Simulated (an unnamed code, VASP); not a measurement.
# Cross-check of SiO2 between VASP and the unnamed code

Aim: how closely do two programs agree when they are given the same cell, functional and k mesh? The structure shown is the end of the unnamed-code relaxation below.

Program: the unnamed code. Level of theory: plane waves, with VASP 6.6.1 beside it; PBEsol. Results are calculated unless marked as measured.

### 1. The starting structure

It takes space group P4_12_12 (No. 92, tetragonal). Conventional cell: a = 4.680 Å, b = 4.680 Å, c = 6.297 Å, α = 90.00°, β = 90.00°, γ = 90.00°. Nearest to Si lie 4 O at 1.62 Å. Nearest to O lie 2 Si at 1.62 Å. Farther neighbours and most contacts between anions are not listed.

### 2. The unnamed code: relaxation, PBEsol

The unnamed code runs on its PAW soft_1 files.

This run makes the geometry at which the two programs are then compared.

File input.yaml:

```yaml
crystal:
  lattice:
    - [5.0294936364, 0.0, 0.0]
    - [0.0, 5.0294936364, 0.0]
    - [0.0, 0.0, 7.012006946]
  atoms:
    - { symbol: Si, position: [0.2978959395, 0.2978959395, 0.0] }
    - { symbol: Si, position: [0.2021040605, 0.7978959395, 0.25] }
    - { symbol: Si, position: [0.7021040605, 0.7021040605, 0.5] }
    - { symbol: Si, position: [0.7978959395, 0.2021040605, 0.75] }
    - { symbol: O, position: [0.2396495353, 0.1015710484, 0.1781628419] }
    - { symbol: O, position: [0.3984289516, 0.7396495353, 0.4281628419] }
    - { symbol: O, position: [0.7603504647, 0.8984289516, 0.6781628419] }
    - { symbol: O, position: [0.6015710484, 0.2603504647, 0.9281628419] }
    - { symbol: O, position: [0.7396495353, 0.3984289516, 0.5718371581] }
    - { symbol: O, position: [0.8984289516, 0.7603504647, 0.3218371581] }
    - { symbol: O, position: [0.2603504647, 0.6015710484, 0.0718371581] }
    - { symbol: O, position: [0.1015710484, 0.2396495353, 0.8218371581] }
kpoints:
  mp_grid: { grid: [6, 6, 4] }
scf:
  occupations: { method: fermi_dirac, width: 0.02 }
hamiltonian:
  xc: pbesol
  pseudopotentials: { kind: paw, paw: { folder: soft_1 }, xc_functional: pbe }
basis:
  ecutwfc: 600
output:
  forces: true
  stress: true
relax:
  f_tol: 0.005
  max_steps: 70
  cell: { stress_tol: 0.02, p_target: 6 }
```

The run is started by

```console
$ dft run input.yaml --threads 4 --pin off --max-ram 10240MiB --backend cpu --events-out ev --progress --plain --runs-dir out
```

Numbers of over 12 decimals in the logs are rounded to 6 here.

What it wrote:

```text
Engine: dft, x86_64-unknown-linux-gnu
Pseudopotentials: kind: paw
Pseudopotential: Si, paw, valence charge 4, recommended cutoff 420 eV (normal), soft_1/Si.paw
Pseudopotential: O, paw, valence charge 6, recommended cutoff 420 eV (normal), soft_1/O.paw
Functional definition: PBEsol
  exchange = pbesol_x
  correlation = pbesol_c
Crystal: 12 atoms, lattice volume = 177.374 Å³
Basis set: ecut = 600 eV, 5897 PW (Γ), exchange–correlation on 90×90×120 points (8 copies of the dense FFT grid, shifted against one another)
Bands: 44, of which v1, the nominal top of the filled ones, is band 32 counted from 1 (31 counted from 0)
Symmetry: 8 space group operations
Space group: P41212 (ITA 92), of the structure as read, at distance tolerance 5.6e-5 Å
k-points: 30 of 144 (time reversal used)
Non-local potential: Si, projectors of the file, l = 0: 2, l = 1: 2, l = 2: 1
Non-local potential: O, projectors of the file, l = 0: 2, l = 1: 2, l = 2: 1
PAW form: soft (Blöchl's): semilocal exchange-correlation on the pseudo side does not see the compensation charge
PAW frozen core: Si, regenerated for the run's functional, and the local potential with it (the file was generated under x = pbe(κ = 0.804, μ = 0.219515), c = pbe(β = 0.066725))
PAW frozen core: O, regenerated for the run's functional, and the local potential with it (the file was generated under x = pbe(κ = 0.804, μ = 0.219515), c = pbe(β = 0.066725))
PAW one-centre angular grid: Si, 110 points (default); XC on 64 Gauss nodes
PAW one-centre angular grid: O, 110 points (default); XC on 64 Gauss nodes
Initial density: superposition of atomic densities (chi_scale 0.1, normalization cell, long waves kept (reshape's long-wave potential 0.00 eV rms))
Initial wavefunctions: pseudopotential atomic-orbital guess
Functional: x = pbesol(κ = 0.804, μ = 0.123457), c = pbesol(β = 0.046)
SCF iter   1: F=—  HF=-6992.602240 eV  |F-HF|=—  |Δ(HF+E_count)|=         —  Δρ=1.15e-1  dr2=2.15e1  ethr=3.10e-3  ⟨swp⟩=7.2  Hψ=6401  notcnv=0  defer=26
preconditioner: auto → Resta (q_TF=auto, 2.302 Å⁻¹)  ε∞=2.6  [insulator: Δε(μ)=7.011 eV  Ē_g=17.718 eV  σ=0.020 eV  W_gap=1.00  n_scr=36 (ndim 8)  ℏωp=22.3 eV  f_vac=0.126  D(μ)=0.00/eV (n_scr^D=0)  ε∞_Penn≈2.6]
SCF iter   2: F=—  HF=-6986.684161 eV  |F-HF|=—  |Δ(HF+E_count)|=    5.92e0  Δρ=4.07e-2  dr2=1.20e0  ethr=3.10e-3  ⟨swp⟩=4.9  Hψ=3678  notcnv=0  defer=168
SCF iter   3: F=—  HF=-6986.542504 eV  |F-HF|=—  |Δ(HF+E_count)|=   1.42e-1  Δρ=1.95e-2  dr2=3.88e-1  ethr=1.88e-3  ⟨swp⟩=2.0  Hψ=1343  notcnv=0  defer=168
SCF iter   4: F=—  HF=-6986.538600 eV  |F-HF|=—  |Δ(HF+E_count)|=   3.90e-3  Δρ=1.62e-3  dr2=4.46e-3  ethr=6.06e-4  ⟨swp⟩=3.0  Hψ=2304  notcnv=0  defer=168
SCF iter   5: F=—  HF=-6986.547248 eV  |F-HF|=—  |Δ(HF+E_count)|=   8.65e-3  Δρ=4.98e-4  dr2=3.02e-4  ethr=6.96e-6  ⟨swp⟩=3.5  Hψ=2271  notcnv=0  defer=168
SCF iter   6: F=—  HF=-6986.547493 eV  |F-HF|=—  |Δ(HF+E_count)|=   2.45e-4  Δρ=7.08e-5  dr2=1.06e-5  ethr=4.72e-7  ⟨swp⟩=2.0  Hψ=2063  notcnv=0  defer=168
SCF iter   7: F=—  HF=-6986.547463 eV  |F-HF|=—  |Δ(HF+E_count)|=   3.02e-5  Δρ=1.23e-5  dr2=2.34e-7  ethr=1.66e-8  ⟨swp⟩=2.0  Hψ=2379  notcnv=0  defer=168
SCF iter   8: F=-6986.547464 eV  HF=-6986.547464 eV  |F-HF|=2.76e-8  |Δ(HF+E_count)|=   8.94e-7  Δρ=3.53e-6  dr2=1.58e-8  ethr=1.56e-10  ⟨swp⟩=5.2  Hψ=4969  notcnv=0
SCF 1 converged in 8 iterations: F = -6986.547464 eV  dr2 = 1.58e-8
  greatest PAW one-centre occupation: 0.858 electrons in one spin orbital (limit 2), on the O atom at site 11 (counted from 0), in its partial waves of l = 0
relax step   1: F+E_penalty+E_count = -6986.54746354 eV  Δ(F+E_penalty+E_count) = +0.000e0 eV  max|allowed force component| = 1.272e-4 eV/Å  Δτ_max = 0.0000 Å  P = +0.000 GPa  Ω = 177.374 Å³  (8 SCF iters, dr2 threshold 1.00e-7 eV, accepted)
[...]
relax step   5: F+E_penalty+E_count = -6985.94864548 eV  Δ(F+E_penalty+E_count) = +1.040e-2 eV  max|allowed force component| = 1.377e-1 eV/Å  Δτ_max = 0.0169 Å  P = +6.948 GPa  Ω = 136.709 Å³  energy of the carried Pulay correction = +5.513e-3 eV  (5 SCF iters, dr2 threshold 1.20e-6 eV, accepted)
[...]
relax step   6: F+E_penalty+E_count = -6985.99356864 eV  Δ(F+E_penalty+E_count) = -4.492e-2 eV  max|allowed force component| = 2.756e-2 eV/Å  Δτ_max = 0.0105 Å  P = +5.936 GPa  Ω = 137.794 Å³  energy of the carried Pulay correction = +5.347e-3 eV  (5 SCF iters, dr2 threshold 1.20e-6 eV, accepted)
[...]
relax step   7: F+E_penalty+E_count = -6985.99713867 eV  Δ(F+E_penalty+E_count) = -3.570e-3 eV  max|allowed force component| = 3.778e-3 eV/Å  Δτ_max = 0.0017 Å  P = +6.008 GPa  Ω = 137.886 Å³  energy of the carried Pulay correction = +5.333e-3 eV  (4 SCF iters, dr2 threshold 7.66e-8 eV, accepted)
[...]
relax step   8: F+E_penalty+E_count = -6985.99441621 eV  Δ(F+E_penalty+E_count) = +2.722e-3 eV  max|allowed force component| = 3.706e-3 eV/Å  Δτ_max = 0.0000 Å  P = +5.999 GPa  Ω = 137.886 Å³  stress off target by 4.98e-3 GPa  SCF on the basis re-selected at this cell (its energy is not comparable with the rows above)  (6 SCF iters)
basis re-selected at this cell: Δ(F+E_penalty+E_count) = +2.722e-3 eV, ΔP = -0.009 GPa vs the last step (what re-selecting the basis moved, of the pressure what is left beyond the Pulay correction that the steps carried, after the strain that the cell walked since its last selection, with what the two solves' SCF thresholds leave and, on support functions, any second-order correction that the steps lacked; it is no measure of the basis error at this ecutwfc). The dense FFT grid was sized anew with the basis: this SCF ran on 40×40×54 points, the steps before it on 45×45×60, so part of this shift can come from that change (see relax.cell in the input reference). [rest of the remark cut]
SCF converged after 6 iterations
Free energy (F): -6985.994416 eV
Harris-Foulkes:  -6985.994416 eV  (|F-HF|=2.73e-12)
Internal energy: -6985.994416 eV  (E = F + TS)
E sigma→0 (E₀):  -6985.994416 eV
Fermi energy:    6.358726 eV
--- Per-component energies (eV) ---
  E_band       = -221.670829
  E_kinetic    = 1553.983425
  E_local      = -3581.506426  (includes V_loc(G=0)·N_el)
  E_nonlocal   = 512.172127
  E_hartree    = 1291.974797
  E_xc         = -796.249968
  E_vxc        = -926.031929  (∫ρ·V_xc dr)
  E_paw        = -3255.822674  (= ΣΔE_a)
  E_vpaw       = -364.239244  (= ΣTr[D̂ρ^β])
  E_aug_tail   = 0.001628  (compensation charges beyond the density's cutoff)
  E_ewald      = -2710.955871
  E_core_change = 0.408546  (= ΣΔE_core)
  E_smearing   = -0.000000  (= −TS)
  E_closure    = -0.000000  (closes the sum)
  Σ components = -6985.994416   (vs F -6985.994416, Δ=0.00e0)
--- Forces (eV/Å), atoms counted from 1 ---
  atom   1  Si     0.00190280     0.00190280     0.00000000
  atom   2  Si    -0.00190280     0.00190280    -0.00000000
  atom   3  Si    -0.00190280    -0.00190280     0.00000000
  atom   4  Si     0.00190280    -0.00190280    -0.00000000
  atom   5  O      0.00370608     0.00270269     0.00100389
  atom   6  O     -0.00270269     0.00370608     0.00100389
  atom   7  O     -0.00370608    -0.00270269     0.00100389
  atom   8  O      0.00270269    -0.00370608     0.00100389
  atom   9  O      0.00370608    -0.00270269    -0.00100389
  atom  10  O     -0.00270269    -0.00370608    -0.00100389
  atom  11  O     -0.00370608     0.00270269    -0.00100389
  atom  12  O      0.00270269     0.00370608    -0.00100389
  max |Σ_I F_I| component: 5.64e-18 eV/Å
--- Stress (GPa, compression-positive) ---
        5.995724      -0.000000      -0.000000
       -0.000000       5.995724       0.000000
       -0.000000       0.000000       6.004979
  P = ⅓ Tr σ = 5.9988 GPa (59.988 kbar)
--- Relaxed structure (7 steps of the walk, 7 accepted, 1 SCFs on fresh bases) ---
  F+E_penalty+E_count = -6985.99441621 eV   max|allowed force component| = 3.706e-3 eV/Å   (the final SCF, on the basis selected at the relaxed cell)
  cell:  # Å, volume = 137.8864 Å³
    - [4.679586, 0.0, 0.0]
    - [0, 4.679586, 0]
    - [0.0, 0, 6.296606]
  atoms:
    - { symbol: Si, position: [0.333358, 0.333358, 6.030211471917542e-19] }
    - { symbol: Si, position: [0.166642, 0.833358, 0.25] }
    - { symbol: Si, position: [0.666642, 0.666642, 0.5] }
    - { symbol: Si, position: [0.833358, 0.166642, 0.75] }
    - { symbol: O, position: [0.223947, 0.170260, 0.212070] }
    - { symbol: O, position: [0.329740, 0.723947, 0.462070] }
    - { symbol: O, position: [0.776053, 0.829740, 0.712070] }
    - { symbol: O, position: [0.670260, 0.276053, 0.962070] }
    - { symbol: O, position: [0.723947, 0.329740, 0.537930] }
    - { symbol: O, position: [0.829740, 0.776053, 0.287930] }
    - { symbol: O, position: [0.276053, 0.670260, 0.037930] }
    - { symbol: O, position: [0.170260, 0.223947, 0.787930] }
```

Together with a second run for the bands (not shown), it took 38 s on 4 threads of AMD EPYC 9B14 (Zen 4), shared host.

### 3. VASP: single point, PBEsol, pair 1

The same cell, functional, mesh and smearing now go to VASP, with its own data sets.

Lines of VASP's logs that name or quote its potential files are left out.

File INCAR:

```
SYSTEM = SiO2
PREC = Accurate
ENCUT = 600
EDIFF = 1E-06
NELM = 120
ISMEAR = -1
SIGMA = 0.02
LREAL = .FALSE.
ALGO = Normal
GGA = PS
NBANDS = 44
LORBIT = 11
LWAVE = .FALSE.
LCHARG = .FALSE.
ISIF = 2
LASPH = .TRUE.
GGA_COMPAT = .FALSE.
EFERMI = MIDGAP
KPAR = 2
```

File POSCAR:

```
SiO2
1.0
    4.6795863854      0.0000000000      0.0000000000
    0.0000000000      4.6795863854      0.0000000000
    0.0000000000      0.0000000000      6.2966060088
Si O
4 8
Direct
    0.3333583815      0.3333583815      0.0000000000
    0.1666416185      0.8333583815      0.2500000000
    0.6666416185      0.6666416185      0.5000000000
    0.8333583815      0.1666416185      0.7500000000
    0.2239470933      0.1702601209      0.2120701337
    0.3297398791      0.7239470933      0.4620701337
    0.7760529067      0.8297398791      0.7120701337
    0.6702601209      0.2760529067      0.9620701337
    0.7239470933      0.3297398791      0.5379298663
    0.8297398791      0.7760529067      0.2879298663
    0.2760529067      0.6702601209      0.0379298663
    0.1702601209      0.2239470933      0.7879298663
```

File KPOINTS:

```
Automatic mesh
0
Gamma
6 6 4
0 0 0
```

PAW data sets: Si and O (PBE family, release 64).

The run is started by

```console
$ mpirun -np 2 vasp_std
```

What it wrote:

```text
[banner, memory and clock lines left out]
running    2 mpi-ranks, on    1 nodes
 distrk:  each k-point on    1 cores,    2 groups
 distr:  one band on    1 cores,    1 groups

 POSCAR found type information on POSCAR SiO
 POSCAR found :  2 types and      12 ions
|                                                                             |
|               ----> ADVICE to this user running VASP <----                  |
|                                                                             |
|     You enforced a specific xc type in the INCAR file but a different       |
|     [... a line on the potential file left out ...]
|     I HOPE YOU KNOW WHAT YOU ARE DOING!                                     |
|                                                                             |

 LDA part: xc-table for (Slater+PW92), standard interpolation
 POSCAR, INCAR and KPOINTS ok, starting setup
 FFT: planning ... GRIDC
 FFT: planning ... GRID_SOFT
 FFT: planning ... GRID
 WAVECAR not read
 entering main loop
       N       E                     dE             d eps       ncg     rms          rms(c)
DAV:   1     0.387952353620E+03    0.38795E+03   -0.36840E+04  2640   0.153E+03
DAV:   2    -0.833315221283E+02   -0.47128E+03   -0.45494E+03  3316   0.326E+02
DAV:   3    -0.108809109432E+03   -0.25478E+02   -0.25348E+02  3308   0.786E+01
DAV:   4    -0.109104206957E+03   -0.29510E+00   -0.29461E+00  3248   0.935E+00
DAV:   5    -0.109108701482E+03   -0.44945E-02   -0.44916E-02  3272   0.112E+00    0.283E+01
DAV:   6    -0.982211365351E+02    0.10888E+02   -0.39610E+01  3148   0.296E+01    0.142E+01
DAV:   7    -0.981364924929E+02    0.84644E-01   -0.13287E+00  3176   0.495E+00    0.509E+00
DAV:   8    -0.980907938646E+02    0.45699E-01   -0.61582E-02  3208   0.166E+00    0.184E+00
DAV:   9    -0.980927578504E+02   -0.19640E-02   -0.21170E-02  3080   0.950E-01    0.345E-01
DAV:  10    -0.980939758362E+02   -0.12180E-02   -0.29699E-03  3236   0.263E-01    0.104E-01
DAV:  11    -0.980939604071E+02    0.15429E-04   -0.73826E-04  3136   0.142E-01    0.164E-02
DAV:  12    -0.980939649944E+02   -0.45873E-05   -0.24539E-05  3228   0.249E-02    0.138E-02
DAV:  13    -0.980939647978E+02    0.19657E-06   -0.14192E-05  3200   0.181E-02    0.405E-03
DAV:  14    -0.980939651929E+02   -0.39511E-06   -0.40745E-07  2096   0.344E-03
   1 F= -.98093965E+02 E0= -.98093965E+02  d E =0.000000E+00
```

OUTCAR, selected parts (step 3):

```text
ion  position               nearest neighbor table
   1  0.333  0.333  0.000-   8 1.62  11 1.62   5 1.62  12 1.62   2 2.93   4 2.93   2 2.93   4 2.93

  LATTYP: Found a simple tetragonal cell.
 ALAT       =     4.6795863854
 C/A-ratio  =     1.3455475528

 Subroutine GETGRP returns: Found  8 space group operations
 (whereof  2 operations were pure point group operations)

The static configuration has the point symmetry C_2 .
 The point group associated with its full space group is D_4 .

 Found     30 irreducible k-points:

   k-points           NKPTS =     30   k-points in BZ     NKDIM =     30   number of bands    NBANDS=     44

   dimension x,y,z NGX =    40 NGY =   40 NGZ =   50
   dimension x,y,z NGXF=    80 NGYF=   80 NGZF=  100

   ENCUT  =  600.0 eV  44.10 Ry    6.64 a.u.   9.35  9.35 12.58*2*pi/ulx,y,z

   NELECT =      64.0000    total number of electrons

 k-points in reciprocal lattice and weights: Automatic mesh
   0.00000000  0.00000000  0.00000000       0.007
   0.16666667  0.00000000  0.00000000       0.028
   0.33333333  0.00000000  0.00000000       0.028
   0.50000000  0.00000000  0.00000000       0.014
   0.16666667  0.16666667  0.00000000       0.028
   0.33333333  0.16666667  0.00000000       0.056
   0.50000000  0.16666667  0.00000000       0.028
   0.33333333  0.33333333  0.00000000       0.028
   0.50000000  0.33333333  0.00000000       0.028
[...]
0.50000000  0.33333333  0.50000000       0.028
   0.50000000  0.50000000  0.50000000       0.007

 average (electrostatic) potential at core
       1 -85.3577       2 -85.3577       3 -85.3577       4 -85.3577       5 -71.5641
       6 -71.5641       7 -71.5641       8 -71.5641       9 -71.5641      10 -71.5641
      11 -71.5641      12 -71.5641

 E-fermi :   4.8081

 k-point     1 :       0.0000    0.0000    0.0000
  band No.  band energies     occupation
    ...
     28       0.6094      2.00000
     29       0.8989      2.00000
     30       1.1916      2.00000
     31       1.1916      2.00000
     32       1.9059      2.00000
     33       7.7104      0.00000
     34      10.6121      0.00000
     35      10.6121      0.00000
     36      10.9533      0.00000
     37      11.7519      0.00000
    ...

 k-point     2 :       0.1667    0.0000    0.0000
  band No.  band energies     occupation
    ...
     28       0.7156      2.00000
     29       0.8753      2.00000
     30       1.1649      2.00000
     31       1.1675      2.00000
     32       1.8067      2.00000
     33       8.0886      0.00000
     34      10.6027      0.00000
     35      10.7053      0.00000
     36      11.0208      0.00000
     37      11.4636      0.00000
    ...

 k-point     3 :       0.3333    0.0000    0.0000
  band No.  band energies     occupation
    ...
     28       0.7971      2.00000
     29       0.9018      2.00000
     30       1.1612      2.00000
     31       1.1694      2.00000
     32       1.6012      2.00000
     33       8.9829      0.00000
     34      10.7867      0.00000
     35      10.8162      0.00000
     36      10.9486      0.00000
     37      11.1435      0.00000
    ...

  Total        5.5482545      5.5482545      5.4841515      0.0000000      0.0000000      0.0000000
  in kB       64.4681928     64.4681928     63.7233454      0.0000000      0.0000000      0.0000000
  external PRESSURE =      64.2199103 kB  Pullay stress =       0.0000000 kB

  energy-cutoff  :      600.00
  volume of cell :      137.89
      direct lattice vectors                 reciprocal lattice vectors
     4.679586385  0.000000000  0.000000000     0.213694100  0.000000000  0.000000000
     0.000000000  4.679586385  0.000000000     0.000000000  0.213694100  0.000000000
     0.000000000  0.000000000  6.296606009     0.000000000  0.000000000  0.158815717

 POSITION                                       TOTAL-FORCE (eV/Angst)
 -----------------------------------------------------------------------------------
      1.55998      1.55998      0.00000         0.027400      0.027400     -0.000000
      0.77981      3.89977      1.57415        -0.027400      0.027400     -0.000000
      3.11961      3.11961      3.14830        -0.027400     -0.027400     -0.000000
      3.89977      0.77981      4.72245         0.027400     -0.027400     -0.000000
      1.04798      0.79675      1.33532        -0.000943      0.026774      0.025067
      1.54305      3.38777      2.90947        -0.026774     -0.000943      0.025067
      3.63161      3.88284      4.48363         0.000943     -0.026774      0.025067
      3.13654      1.29181      6.05778         0.026774      0.000943      0.025067
      3.38777      1.54305      3.38713        -0.000943     -0.026774     -0.025067
      3.88284      3.63161      1.81298        -0.026774      0.000943     -0.025067
      1.29181      3.13654      0.23883         0.000943      0.026774     -0.025067
      0.79675      1.04798      4.96128         0.026774     -0.000943     -0.025067
 -----------------------------------------------------------------------------------
    total drift:                                0.000000     -0.000000      0.000000

  FREE ENERGIE OF THE ION-ELECTRON SYSTEM (eV)
  ---------------------------------------------------
  free  energy   TOTEN  =       -98.0939651929 eV

  energy  without entropy=      -98.0939651929  energy(sigma->0) =      -98.09396519

 total charge
# of ion       s       p       d       tot
------------------------------------------
    1        0.662   1.021   0.000   1.683
    2        0.662   1.021   0.000   1.683
    3        0.662   1.021   0.000   1.683
    4        0.662   1.021   0.000   1.683
    5        1.549   3.672   0.000   5.222
    6        1.549   3.672   0.000   5.222
    7        1.549   3.672   0.000   5.222
    8        1.549   3.672   0.000   5.222
    9        1.549   3.672   0.000   5.222
   10        1.549   3.672   0.000   5.222
   11        1.549   3.672   0.000   5.222
   12        1.549   3.672   0.000   5.222
--------------------------------------------------
tot         15.044  33.462   0.000  48.506

[... 3 further parts left out ...]
```

The gap is read on the k-mesh alone, so it is an upper bound where the band edges lie off the mesh.

(Part 1 of 2 ends here.)

[Lines on the potential files, build, host, timing and source positions are cut from VASP's logs without a mark.]

[Logs are printed without paths, hosts, clocks, repeated set-up lines and the standing remarks that a program may print on its own settings, such as how far it seeks lower states.]

[Hosts, paths, dates, database ids (printed as entryN), source tags and the programs' standing remarks are cut or masked in the printed files.]

[VASP runs that did not converge can be left out without a line of their own.]
